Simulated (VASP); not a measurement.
# YHg: single point with PBEsol

Crystal: YHg.

```
CELL_PARAMETERS angstrom
3.68000 0.00000 0.00000
0.00000 3.68000 0.00000
0.00000 0.00000 3.68000
ATOMIC_POSITIONS crystal
Y 0.50000 0.50000 0.50000
Hg 0.00000 0.00000 0.00000
```

```
Program                : VASP 6.6.1
Task                   : single point
Functional             : PBEsol
Potentials or basis    : VASP PAW PBE potentials, release 64 (Y_sv, Hg)
Cutoff                 : 520 eV
k mesh                 : 6 × 6 × 6
Occupations            : gaussian, width 0.1 eV
Spin                   : no spin polarisation
Dipole correction      : no
Further INCAR settings : ALGO = Normal; EDIFF = 1e-07; NBANDS = 18
```

The pressure is -1.0 GPa and the band gap on the k mesh is none (metal or under the smearing width).

Levels at points of the mesh, in eV from the Fermi level:
| k point | band 8 | band 9 | band 10 | band 11 | band 12 | band 13 | band 14 | band 15 | band 16 | band 17 |
| --- | --- | --- | --- | --- | --- | --- | --- | --- | --- | --- |
| (0.00, 0.00, 0.00) | -7.25 | -7.25 | -7.25 | 0.19 | 0.19 | 3.77 | 3.77 | 3.77 | 4.39 | 4.39 |
| (0.50, 0.00, 0.00) | -7.36 | -7.19 | -5.07 | -3.73 | -0.05 | 0.98 | 0.98 | 3.53 | 4.75 | 8.58 |
| (0.50, 0.50, 0.00) | -7.51 | -6.84 | -4.62 | -0.62 | -0.62 | 0.45 | 2.82 | 2.82 | 4.72 | 5.40 |
| (0.50, 0.50, 0.50) | -6.83 | -6.83 | -2.07 | -2.07 | -2.07 | -2.00 | 4.85 | 4.85 | 5.34 | 5.34 |

Wall time 8.7 s on 1 thread of Intel(R) Xeon(R) 6975P-C (Granite Rapids), on a shared host, peak memory 0.18 GiB.

Caveat: the PAW data sets were made with another functional, which shifts forces and pressure a little. The run has no spin-orbit coupling, so splittings on Hg are missing.
